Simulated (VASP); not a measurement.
# NaB (Fm-3m) in VASP: vibrations by perturbation theory with PBE

Aim: the vibrations by perturbation theory of NaB with PBE.

All numbers are computed with VASP 6.6.1; they aren't measurements. Logs are shortened: lines on timing, memory, paths and dates and some standing lists are left out, and cuts for length are marked.

## 1. The cell of the first run

It takes space group Fm-3m (No. 225, cubic). Conventional cell: a = 5.386 Å, b = 5.386 Å, c = 5.386 Å, α = 90.00°, β = 90.00°, γ = 90.00°. Na (site symmetry m-3m) has 6 B at 2.69 Å within 3.6 Å. B (site symmetry m-3m) has 6 Na at 2.69 Å within 3.6 Å.

## 2. Vibrations by perturbation theory, PBE

Input file INCAR:

```
PREC = Accurate ; ENCUT = 520
EDIFF = 1E-8 ; ISMEAR = 1
SIGMA = 0.27211 ; LREAL = F
LASPH = T ; NELM = 60
ALGO = Normal ; ISIF = 2
LWAVE = F ; LCHARG = T
GGA = PE ; NBANDS = 12
IBRION = 8 ; NSW = 1
```

Input file KPOINTS:

```
Automatic mesh
0
Gamma
  12 12 12
```

Input file POSCAR:

```
NaB
1.0
   -2.6927718360      0.0000000000      2.6927718360
    0.0000000000      2.6927718360      2.6927718360
   -2.6927718360      2.6927718360      0.0000000000
Na B
1 1
Direct
    0.0000000000      0.0000000000      0.0000000000
    0.5000000000      0.5000000000      0.5000000000
```

Potentials or basis: VASP PAW PBE potentials, release 64 (Na_pv, B).

Launch:

```console
> cat potpaw_PBE.64/Na_pv/POTCAR potpaw_PBE.64/B/POTCAR > POTCAR
> mpirun -np 1 vasp_std > vasp.out
```

OUTCAR:

```text
PREC = Accurate
   ENCUT = 520
   EDIFF = 1E-8
   ISMEAR = 1
   LREAL = F
   LASPH = T
   NELM = 60
   ISIF = 2
   GGA = PE
   IBRION = 8
   NSW = 1

 ion  position               nearest neighbor table
   1  0.000  0.000  0.000-
   2  0.500  0.500  0.500-

  LATTYP: Found a face centered cubic cell.
 ALAT       =     5.3855436720

  Lattice vectors:

 A1 = (  -2.6927718360,   0.0000000000,   2.6927718360)
 A2 = (   0.0000000000,   2.6927718360,   2.6927718360)
 A3 = (  -2.6927718360,   2.6927718360,   0.0000000000)

Analysis of symmetry for initial positions (statically):
=====================================================================
 Subroutine PRICEL returns:
 Original cell was already a primitive cell.

 Routine SETGRP: Setting up the symmetry group for a
 face centered cubic supercell.

 Subroutine GETGRP returns: Found 48 space group operations
 (whereof 48 operations were pure point group operations)
 out of a pool of 48 trial point group operations.

The static configuration has the point symmetry O_h .

Analysis of symmetry for dynamics (positions and initial velocities):
=====================================================================
 Subroutine PRICEL returns:
 Original cell was already a primitive cell.

 Routine SETGRP: Setting up the symmetry group for a
 face centered cubic supercell.

 Subroutine GETGRP returns: Found 48 space group operations
 (whereof 48 operations were pure point group operations)
 out of a pool of 48 trial point group operations.

The dynamic configuration has the point symmetry O_h .

 Subroutine INISYM returns: Found 48 space group operations
 (whereof 48 operations are pure point group operations),
 and found     1 'primitive' translations

----------------------------------------------------------------------------------------

                                     Primitive cell

  volume of cell :      39.0507

  direct lattice vectors                    reciprocal lattice vectors
    -2.692771836  0.000000000  2.692771836    -0.185682275 -0.185682275  0.185682275
     0.000000000  2.692771836  2.692771836     0.185682275  0.185682275  0.185682275
    -2.692771836  2.692771836  0.000000000    -0.185682275  0.185682275 -0.185682275

  length of vectors
     3.808154451  3.808154451  3.808154451     0.321611134  0.321611134  0.321611134

  position of ions in fractional coordinates (direct lattice)
     0.000000000  0.000000000  0.000000000
     0.500000000  0.500000000  0.500000000

  ion indices of the primitive-cell ions
   primitive index   ion index
                 1           1
                 2           2

----------------------------------------------------------------------------------------

 KPOINTS: Automatic mesh

Automatic generation of k-mesh.
 Grid dimensions read from file:
 generate k-points for:   12   12   12

 Generating k-lattice:

  Cartesian coordinates                     Fractional coordinates (reciprocal lattice)
    -0.015473523 -0.015473523  0.015473523     0.083333333  0.000000000  0.000000000
     0.015473523  0.015473523  0.015473523     0.000000000  0.083333333  0.000000000
    -0.015473523  0.015473523 -0.015473523     0.000000000  0.000000000  0.083333333

  Length of vectors
     0.026800928  0.026800928  0.026800928

  Shift w.r.t. Gamma in fractional coordinates (k-lattice)
     0.000000000  0.000000000  0.000000000

 Subroutine IBZKPT returns following result:
 ===========================================

 Found     72 irreducible k-points:

 Following reciprocal coordinates:
            Coordinates               Weight
  0.000000  0.000000  0.000000      1.000000
  0.083333  0.000000  0.000000      8.000000
  0.166667  0.000000  0.000000      8.000000
  0.250000  0.000000  0.000000      8.000000
  0.333333  0.000000  0.000000      8.000000
  0.416667  0.000000  0.000000      8.000000
[... 16 lines left out ...]
  0.500000  0.166667  0.000000     24.000000
 -0.416667  0.166667  0.000000     24.000000
 [... further k-points ...]
   k-points           NKPTS =     72   k-points in BZ     NKDIM =     72   number of bands    NBANDS=     12
   number of dos      NEDOS =    301   number of ions     NIONS =      2
   total plane-waves  NPLWV =  21952
   dimension x,y,z NGX =    28 NGY =   28 NGZ =   28
   dimension x,y,z NGXF=    56 NGYF=   56 NGZF=   56
   ions per type =               1   1
   NGX,Y,Z   is equivalent  to a cutoff of  12.22, 12.22, 12.22 a.u.
   NGXF,Y,Z  is equivalent  to a cutoff of  24.45, 24.45, 24.45 a.u.
 SYSTEM =  unknown system
   PREC   = accura    normal or accurate (medium, high low for compatibility)
   ISTART =      0    job   : 0-new  1-cont  2-samecut
   ICHARG =      2    charge: 1-file 2-atom 10-const
   ISPIN  =      1    spin polarized calculation?
   LNONCOLLINEAR =      F non collinear calculations
   LSORBIT =      F    spin-orbit coupling
   LASPH  =      T    aspherical Exc in radial PAW
   ENCUT  =  520.0 eV  38.22 Ry    6.18 a.u.   7.08  7.08  7.08*2*pi/ulx,y,z
   NELM   =     60;   NELMIN=  2; NELMDL= -5     # of ELM steps
   EDIFF  = 0.1E-07   stopping-criterion for ELM
   LREAL  =      F    real-space projection
   EDIFFG = 0.1E-06   stopping-criterion for IOM
   NSW    =      1    number of steps for IOM
   IBRION =      8    ionic relax: 0-MD 1-quasi-New 2-CG
   NFREE  =      0    steps in history (QN), initial steepest desc. (CG)
   ISIF   =      2    stress and relaxation
   ISYM   =      2    0-nonsym 1-usesym 2-fastsym
   POTIM  = 0.5000    time-step for ionic-motion
   TEBEG  =    0.0;   TEEND  =   0.0 temperature during run
   PSTRESS=    0.0 pullay stress
   NELECT =      10.0000    total number of electrons
   NUPDOWN=      -1.0000    fix difference up-down
   EMIN   =  10.00;   EMAX   =-10.00  energy-range for DOS
   EFERMI =   0.00;   METHOD = LEGACY
   ISMEAR =     1;   SIGMA  =   0.27  broadening in eV -4-tet -1-fermi 0-gaus
   EFERMI_NEDOS =   21; number of points for ismear=-14 and -15
   IALGO  =     38    algorithm
   IMIX   =      4    mixing-type and parameters
     AMIX     =   0.40;   BMIX     =  1.00
     AMIX_MAG =   1.60;   BMIX_MAG =  1.00
  volume/ion in A,a.u.               =      19.53       131.76
  Fermi-wavevector in a.u.,A,eV,Ry     =   1.039598  1.964555 14.704676  1.080763
  Thomas-Fermi vector in A             =   2.174135
   LORBIT       =      0    0 simple, 1 ext, 2 COOP (PROOUT), +10 PAW based schemes
   GGA     = PE    functional components
   LHFCALC =     F    Hartree Fock is set to
   AEXX    =    0.0000 exact exchange contribution
   IVDW    =     0    specifies the selected vdW correction
   LEPSILON=     F    determine dielectric tensor
   LRPA    =     F    only Hartree local field effects (RPA)
 non-spin polarized calculation
 Methfessel and Paxton  Order N= 1 SIGMA  =   0.27
  energy-cutoff  :      520.00
  volume of cell :       39.05
 maximum number of plane-waves:      1067
   NGX = 15   NGY = 15   NGZ = 15

--------------------------------------- Ionic step        1  -------------------------------------------

 number of electron      10.0000000 magnetization

 number of electron       9.9999996 magnetization

 Free energy of the ion-electron system (eV)
  ---------------------------------------------------
  ext. energy  EPLUGINS =         0.00000000
  ---------------------------------------------------
  free energy    TOTEN  =        -4.30861051 eV

  energy without entropy =       -4.30957746  energy(sigma->0) =       -4.30893283

 E-fermi :   0.7289     XC(G=0):  -8.2848

 val. band max:        0.6969795992   @ k =  -0.3333   0.3333   0.1667
 cond. band min:       0.7532814821   @ k =  -0.3333   0.2500   0.0000
 fundamental gap:      0.0563018829
 Fermi energy:         0.7288526151

 k-point     1 :       0.0000    0.0000    0.0000
  band No.  band energies     occupation
      1     -22.3336      2.00000
      2     -22.3336      2.00000
      3     -22.3336      2.00000
      4      -6.4187      2.00000
      5       3.0652     -0.00000
      6       3.0652     -0.00000
      7       3.0652     -0.00000
      8       8.0360      0.00000
      9      10.9127      0.00000
     10      10.9127      0.00000
     11      10.9127      0.00000
     12      13.1417      0.00000
[... 331 lines left out ...]
 k-point    24 :      -0.4167    0.1667    0.0000
  band No.  band energies     occupation
      1     -22.3693      2.00000
      2     -22.3448      2.00000
      3     -22.3392      2.00000
      4      -4.4117      2.00000
      5      -0.8609      2.00000
      6       1.5524     -0.00016
      7       2.3163     -0.00000
      8       8.4445      0.00000
      9       9.9214      0.00000
     10      11.3158      0.00000
     11      11.6984      0.00000
     12      15.4145      0.00000

 [... further k-points ...]
[... 5 lines left out ...]
  --------------------------------------------------------------------------------------
  -------------------------------------------------------------------------------------
  Total       -0.0232717     -0.0232717     -0.0232717     -0.0000000     -0.0000000     -0.0000000
  in kB       -0.9547957     -0.9547957     -0.9547957     -0.0000000     -0.0000000     -0.0000000
  external PRESSURE =      -0.9547957 kB  Pullay stress =       0.0000000 kB

 VOLUME and BASIS-vectors are now :
 -----------------------------------------------------------------------------
  energy-cutoff  :      520.00
  volume of cell :       39.05
      direct lattice vectors                 reciprocal lattice vectors
    -2.692771836  0.000000000  2.692771836    -0.185682275 -0.185682275  0.185682275
     0.000000000  2.692771836  2.692771836     0.185682275  0.185682275  0.185682275
    -2.692771836  2.692771836  0.000000000    -0.185682275  0.185682275 -0.185682275

 POSITION                                       TOTAL-FORCE (eV/Angst)
 -----------------------------------------------------------------------------------
      0.00000      0.00000      0.00000         0.000000      0.000000      0.000000
     -2.69277      2.69277      2.69277         0.000000      0.000000      0.000000
 -----------------------------------------------------------------------------------
    total drift:                               -0.000000     -0.000000      0.000000

  FREE ENERGIE OF THE ION-ELECTRON SYSTEM (eV)
  ---------------------------------------------------
  free  energy   TOTEN  =        -4.3086105071 eV

  energy  without entropy=       -4.3095774638  energy(sigma->0) =       -4.30893283

[... ionic steps 2 to 3 ...]

--------------------------------------- Ionic step        4  -------------------------------------------

------------------------ aborting loop because EDIFF is reached ----------------------------------------

[... ionic steps 5 to 6 ...]

--------------------------------------- Ionic step        7  -------------------------------------------

 Free energy of the ion-electron system (eV)
  ---------------------------------------------------
  ---------------------------------------------------
  free energy    TOTEN  =        -0.02948778 eV

  energy without entropy =       -0.02948778

------------------------ aborting loop because EDIFF is reached ----------------------------------------

 INTERNAL STRAIN TENSOR  FOR ION    2  DIRECTION 1   (eV/Angst):
 -----------------------------------------------------------------------------
     0.00742 -0.00000  0.00000
     0.00000 -0.00202  0.00000
    -0.00000  0.00000 -0.00202

 INTERNAL STRAIN TENSOR FOR ION    2 for displacements in x,y,z  (eV/Angst):
          X           Y           Z          XY          YZ          ZX
  --------------------------------------------------------------------------------
  x     0.00000     0.00000     0.00000     0.00000     0.00000     0.00000
  y     0.00000     0.00000     0.00000     0.00000     0.00000     0.00000
  z     0.00000     0.00000     0.00000     0.00000     0.00000     0.00000

 SECOND DERIVATIVES (NOT SYMMETRIZED)
 ------------------------------------
               1X          1Y          1Z          2X          2Y          2Z
  1X    -2.271883    0.000000    0.000000    2.271883    0.000000    0.000000
  1Y     0.000000   -2.271883    0.000000    0.000000    2.271883    0.000000
  1Z     0.000000    0.000000   -2.271883    0.000000    0.000000    2.271883
  2X     2.289872    0.000000    0.000000   -2.289872    0.000000    0.000000
  2Y     0.000000    2.289872    0.000000    0.000000   -2.289872    0.000000
  2Z     0.000000    0.000000    2.289872    0.000000    0.000000   -2.289872

 Eigenvectors and eigenvalues of the dynamical matrix
 ----------------------------------------------------

   1 f  =    8.713108 THz    54.746074 2PiTHz  290.638010 cm-1    36.034504 meV
             X         Y         Z           dx          dy          dz
      0.000000  0.000000  0.000000     0.000000    0.000000   -0.564031
     -2.692772  2.692772  2.692772     0.000000    0.000000    0.825754
[... 21 lines left out ...]
   6 f/i=    0.016003 THz     0.100548 2PiTHz    0.533793 cm-1     0.066182 meV
             X         Y         Z           dx          dy          dz
      0.000000  0.000000  0.000000     0.000000    0.000000    0.825754
     -2.692772  2.692772  2.692772     0.000000    0.000000    0.564031

--------------------------------------------------------------------------------------------------------

 ELASTIC MODULI CONTR FROM IONIC RELAXATION (kBar)
 Direction    XX          YY          ZZ          XY          YZ          ZX
 --------------------------------------------------------------------------------
 XX           0.0000      0.0000      0.0000      0.0000      0.0000      0.0000
 YY           0.0000      0.0000      0.0000      0.0000      0.0000      0.0000
 ZZ           0.0000      0.0000      0.0000      0.0000      0.0000      0.0000
 XY           0.0000      0.0000      0.0000      0.0000      0.0000      0.0000
 YZ           0.0000      0.0000      0.0000      0.0000      0.0000      0.0000
 ZX           0.0000      0.0000      0.0000      0.0000      0.0000      0.0000
 --------------------------------------------------------------------------------
```

It took 81 s on 1 thread of Intel Xeon 6975P-C (Granite Rapids), shared host; peak memory 0.28 GiB.

What came out:

```yaml
Highest_phonon_frequency_at_Γ_LO-TO_splitting_left_out: 291 cm⁻¹
```

Phonon frequencies in cm⁻¹ (negative: imaginary):
| q point | frequencies |
| --- | --- |
| (0.000, 0.000, 0.000) | -1 -1 -1 291 291 291 |
